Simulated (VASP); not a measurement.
# BaSbO3 in VASP: relaxation of the atoms with PBE+dDsC

Aim: the relaxation of the atoms of BaSbO3 with PBE+dDsC.

Everything below comes from runs of VASP 6.6.1. Logs are shortened: lines on timing, memory, paths and dates and some standing lists are left out, and cuts for length are marked.

## (1) The undisturbed slab

The cell holds a slab with vacuum, 10 atoms: a = 5.304 Å, b = 5.304 Å, c = 20.760 Å, α = 90.00°, β = 90.00°, γ = 120.00°.

## (2) Relaxation of the atoms, PBE+dDsC (the (0 0 1) slab of BaSb2O6, cut from the database cell, not relaxed)

Input file INCAR:

```
SYSTEM = BaSbO3
PREC = Accurate
ENCUT = 520
EDIFF = 1E-6
ISMEAR = 0
SIGMA = 0.05
LREAL = .False.
LASPH = .True.
NELM = 100
ALGO = Normal
ISIF = 2
LWAVE = .False.
LCHARG = .False.
LDIPOL = .True.
IDIPOL = 3
DIPOL = 0.5 0.5 0.500
GGA = PE
IVDW = 4
IBRION = 2
NSW = 40
EDIFFG = -0.02
```

Input file KPOINTS:

```
Automatic mesh
0
Gamma
  6 6 1
  0 0 0
```

Input file POSCAR:

```
BaSbO3
1.0
    5.3035989904      0.0000000000      0.0000000000
   -2.6517994952      4.5930514572      0.0000000000
    0.0000000000      0.0000000000     20.7602000000
Ba O Sb
2 6 2
Selective dynamics
Direct
    0.0000000000      0.0000000000      0.3612681959  F F F
    0.0000000000      0.0000000000      0.6387318041  T T T
    0.0000000000      0.3875000000      0.4489189497  F F F
    0.6125000000      0.6125000000      0.4489189497  F F F
    0.3875000000      0.0000000000      0.4489189497  F F F
    0.3875000000      0.3875000000      0.5510810503  T T T
    0.0000000000      0.6125000000      0.5510810503  T T T
    0.6125000000      0.0000000000      0.5510810503  T T T
    0.3333333333      0.6666666666      0.5000000000  T T T
    0.6666666667      0.3333333334      0.5000000000  T T T
```

Potentials or basis: VASP PAW PBE potentials, release 64 (Ba_sv, O, Sb).

On the command line:

```sh
$ cat potpaw_PBE.64/Ba_sv/POTCAR potpaw_PBE.64/O/POTCAR potpaw_PBE.64/Sb/POTCAR > POTCAR
$ mpirun -np 1 vasp_std > vasp.out
```

OUTCAR:

```text
SYSTEM = BaSbO3
   PREC = Accurate
   ENCUT = 520
   EDIFF = 1E-6
   ISMEAR = 0
   LREAL = .False.
   LASPH = .True.
   NELM = 100
   ISIF = 2
   GGA = PE
   IVDW = 4
   IBRION = 2
   NSW = 40
   EDIFFG = -0.02
  IVDW =   4

 ion  position               nearest neighbor table
   1  0.000  0.000  0.361-   5 2.74   4 2.74   3 2.74   9 4.20  10 4.20  10 4.20   9 4.20  10 4.20
                             9 4.20
   2  0.000  0.000  0.639-   8 2.74   7 2.74   6 2.74   9 4.20  10 4.20  10 4.20   9 4.20  10 4.20
                             9 4.20
   3  0.000  0.388  0.449-   9 1.96  10 1.96   1 2.74
   4  0.612  0.612  0.449-  10 1.96   9 1.96   1 2.74
   5  0.388  0.000  0.449-   9 1.96  10 1.96   1 2.74
   6  0.388  0.388  0.551-   9 1.96  10 1.96   2 2.74
   7  0.000  0.612  0.551-  10 1.96   9 1.96   2 2.74
   8  0.612  0.000  0.551-  10 1.96   9 1.96   2 2.74
   9  0.333  0.667  0.500-   3 1.96   6 1.96   7 1.96   4 1.96   5 1.96   8 1.96  10 3.06  10 3.06
                            10 3.06   2 4.20   1 4.20   1 4.20   2 4.20   2 4.20   1 4.20
  10  0.667  0.333  0.500-   7 1.96   4 1.96   3 1.96   6 1.96   8 1.96   5 1.96   9 3.06   9 3.06
                             9 3.06   1 4.20   2 4.20   1 4.20   2 4.20   1 4.20   2 4.20

  LATTYP: Found a hexagonal cell.
 ALAT       =     5.3035989904
 C/A-ratio  =     3.9143608025

  Lattice vectors:

 A1 = (   5.3035989904,   0.0000000000,   0.0000000000)
 A2 = (  -2.6517994952,   4.5930514572,   0.0000000000)
 A3 = (   0.0000000000,   0.0000000000,  20.7602000000)

Analysis of symmetry for initial positions (statically):
=====================================================================
 Subroutine PRICEL returns:
 Original cell was already a primitive cell.

 Routine SETGRP: Setting up the symmetry group for a
 hexagonal supercell.

 Subroutine GETGRP returns: Found 12 space group operations
 (whereof 12 operations were pure point group operations)
 out of a pool of 24 trial point group operations.

The static configuration has the point symmetry D_3d.

Analysis of symmetry for dynamics (positions and initial velocities):
=====================================================================
 Subroutine PRICEL returns:
 Original cell was already a primitive cell.

 Routine SETGRP: Setting up the symmetry group for a
 hexagonal supercell.

 Subroutine GETGRP returns: Found 12 space group operations
 (whereof 12 operations were pure point group operations)
 out of a pool of 24 trial point group operations.

The dynamic configuration has the point symmetry D_3d.

Analysis of constrained symmetry for selective dynamics:
=====================================================================
 Subroutine PRICEL returns:
 Original cell was already a primitive cell.

 Routine SETGRP: Setting up the symmetry group for a
 hexagonal supercell.
[... 128 lines left out ...]
   GGA     = PE    functional components
   LHFCALC =     F    Hartree Fock is set to
   AEXX    =    0.0000 exact exchange contribution
   IVDW    =     4    specifies the selected vdW correction
   LEPSILON=     F    determine dielectric tensor
   LRPA    =     F    only Hartree local field effects (RPA)
 conjugate gradient relaxation of ions
 non-spin polarized calculation
 Gauss-broadening in eV      SIGMA  =   0.05
  energy-cutoff  :      520.00
  volume of cell :      505.71
 maximum number of plane-waves:     13662
 NGX is ok and might be reduce to    40
   NGX = 19   NGY = 19   NGZ = 77

--------------------------------------- Ionic step        1  -------------------------------------------

 number of electron      65.9999985 magnetization

 Free energy of the ion-electron system (eV)
  ---------------------------------------------------
  ext. energy  EPLUGINS =         0.00000000
  ---------------------------------------------------
  free energy    TOTEN  =       -57.17152136 eV

  energy without entropy =      -57.16723012  energy(sigma->0) =      -57.16937574

------------------------ aborting loop because EDIFF is reached ----------------------------------------

  dDsC method for vdW energy calculation

  Number of pair interactions contributing to vdW energy:   57858
[... 135 lines left out ...]
  FREE ENERGIE OF THE ION-ELECTRON SYSTEM (eV)
  ---------------------------------------------------
  free  energy   TOTEN  =       -59.4014859466 eV

  energy  without entropy=      -59.3960284158  energy(sigma->0) =      -59.39875718

 dipolmoment           0.000000      0.000000      0.011201 electrons x Angstroem

[... ionic steps 4 to 18 ...]

--------------------------------------- Ionic step       19  -------------------------------------------

 number of electron      66.0000003 magnetization

------------------------ aborting loop because EDIFF is reached ----------------------------------------
[... 95 lines left out ...]
--------------------------------------- Ionic step       21  -------------------------------------------

 number of electron      66.0000003 magnetization

 dipolmoment           0.000000      0.000000     -0.022372 electrons x Angstroem

 Free energy of the ion-electron system (eV)
  ---------------------------------------------------
  ext. energy  EPLUGINS =         0.00000000
  ---------------------------------------------------
  free energy    TOTEN  =       -58.01879145 eV

  energy without entropy =      -58.01266211  energy(sigma->0) =      -58.01572678

 E-fermi :   0.7189     XC(G=0):  -4.5816

 val. band max:        0.7172622542   @ k =   0.3333   0.0000   0.0000
 cond. band min:       0.7863636874   @ k =   0.1667  -0.0000   0.0000
 fundamental gap:      0.0691014332
 Fermi energy:         0.7188994822

 k-point     1 :       0.0000    0.0000    0.0000
  band No.  band energies     occupation
      1     -29.1777      2.00000
      2     -28.8188      2.00000
      3     -22.0608      2.00000
      4     -20.2364      2.00000
      5     -20.0709      2.00000
      6     -20.0709      2.00000
[... 283 lines left out ...]
     38       1.8518      0.00000
     39       2.4011      0.00000

------------------------ aborting loop because EDIFF is reached ----------------------------------------

 vacuum level on the upper side and lower side of the slab       (xc-potential included)        -0.439        -0.238

  Hirshfeld-DOM and Hirshfeld charges and relative Volumes:
            ion         q(e)           q(e)           rel_vol
   -----------------------------------------------------------
      1     Ba          0.372          0.315          0.950
      2     Ba          0.401          0.336          0.920
      3     O          -0.416         -0.319          1.059
      4     O          -0.415         -0.319          1.053
      5     O          -0.416         -0.319          1.059
      6     O          -0.421         -0.325          1.045
      7     O          -0.423         -0.325          1.051
      8     O          -0.423         -0.325          1.051
      9     Sb          0.870          0.641          0.709
     10     Sb          0.870          0.641          0.709
[... 39 lines left out ...]
  FREE ENERGIE OF THE ION-ELECTRON SYSTEM (eV)
  ---------------------------------------------------
  free  energy   TOTEN  =       -59.6109797476 eV

  energy  without entropy=      -59.6048504053  energy(sigma->0) =      -59.60791508

 reached required accuracy - stopping structural energy minimisation

 vacuum level on the upper side and lower side of the slab         3.009         3.222
```

CONTCAR:

```text
BaSbO3
   1.00000000000000
     5.3035989904000003    0.0000000000000000    0.0000000000000000
    -2.6517994952000001    4.5930514571999996    0.0000000000000000
     0.0000000000000000    0.0000000000000000   20.7602000000000011
  Ba              O               Sb
     2     6     2
Selective dynamics
Direct
     0.0000000000000000    0.0000000000000000    0.3612681959000028   F   F   F
     0.0000000000000000    0.0000000000000000    0.6387349793909952   T   T   T
     0.0000000000000000    0.3875000000000028    0.4489189497000012   F   F   F
     0.6124999999999972    0.6124999999999972    0.4489189497000012   F   F   F
     0.3875000000000028    0.0000000000000000    0.4489189497000012   F   F   F
     0.3811525713481890    0.3811525713481890    0.5622432885280144   T   T   T
     0.0000000000000000    0.6188474286518107    0.5622432885280144   T   T   T
     0.6188474286518107    0.0000000000000000    0.5622432885280144   T   T   T
     0.3333333332999970    0.6666666666000012    0.5051361767881589   T   T   T
     0.6666666667000030    0.3333333333999988    0.5051361767881589   T   T   T

  0.00000000E+00  0.00000000E+00  0.00000000E+00
  0.00000000E+00  0.00000000E+00  0.00000000E+00
  0.00000000E+00  0.00000000E+00  0.00000000E+00
  0.00000000E+00  0.00000000E+00  0.00000000E+00
  0.00000000E+00  0.00000000E+00  0.00000000E+00
  0.00000000E+00  0.00000000E+00  0.00000000E+00
  0.00000000E+00  0.00000000E+00  0.00000000E+00
  0.00000000E+00  0.00000000E+00  0.00000000E+00
  0.00000000E+00  0.00000000E+00  0.00000000E+00
  0.00000000E+00  0.00000000E+00  0.00000000E+00
```

Wall time 23 min (1 thread of AMD EPYC 9R45 (Zen 5), shared host); peak memory 0.66 GiB.

Results:

```
Free energy                : -59.6110 eV
Energy gained by relaxing  : 86.1 meV/atom
Ionic steps                : 21
Band gap on the k mesh     : none (metal or under the smearing width)
Hirshfeld charges          : Ba +0.37, +0.40; O -0.42, -0.41; Sb +0.87 e
Dispersion energy per atom : -0.159 eV
```

The path:
| step | energy change (eV) | largest force (eV/Å) | pressure (GPa) |
| --- | --- | --- | --- |
| 1 | 0.0000 | 2.6163 | 3.09 |
| 2 | -0.6989 | 2.5688 | 1.85 |
| 3 | -0.6516 | 2.6553 | 1.83 |
| 4 | -0.7812 | 0.9835 | 1.31 |
| 5 | -0.7757 | 1.0403 | 1.48 |
| 6 | -0.7924 | 0.8642 | 1.40 |
| 7 | -0.8076 | 0.8773 | 1.25 |
| 8 | -0.8774 | 0.9094 | 0.90 |
| 9 | -0.8490 | 0.9610 | 0.80 |
| 10 | -0.8465 | 0.9759 | 0.77 |
| 11 | -0.8457 | 0.9549 | 0.72 |
| 12 | -0.8581 | 0.9433 | 0.69 |
| 13 | -0.8524 | 0.9446 | 0.72 |
| 14 | -0.8504 | 0.9453 | 0.73 |
| 15 | -0.8469 | 0.9333 | 0.76 |
| 16 | -0.8476 | 0.9158 | 0.80 |
| 17 | -0.8518 | 0.9154 | 0.83 |
| 18 | -0.8572 | 0.9144 | 0.86 |
| 19 | -0.8627 | 0.9052 | 0.88 |
| 20 | -0.8627 | 0.9060 | 0.88 |
| 21 | -0.8611 | 0.9079 | 0.88 |

Final structure:
```xyz
10
Lattice="5.3036 0.0000 0.0000 -2.6518 4.5931 0.0000 0.0000 0.0000 20.7602" Properties=species:S:1:pos:R:3 pbc="T T T"
Ba    0.0000    0.0000    7.5000
Ba    0.0000    0.0000   13.2603
O    -1.0276    1.7798    9.3196
O     1.6242    2.8132    9.3196
O     2.0551    0.0000    9.3196
O     1.0107    1.7507   11.6723
O    -1.6411    2.8424   11.6723
O     3.2821    0.0000   11.6723
Sb    0.0000    3.0620   10.4867
Sb    2.6518    1.5310   10.4867
```
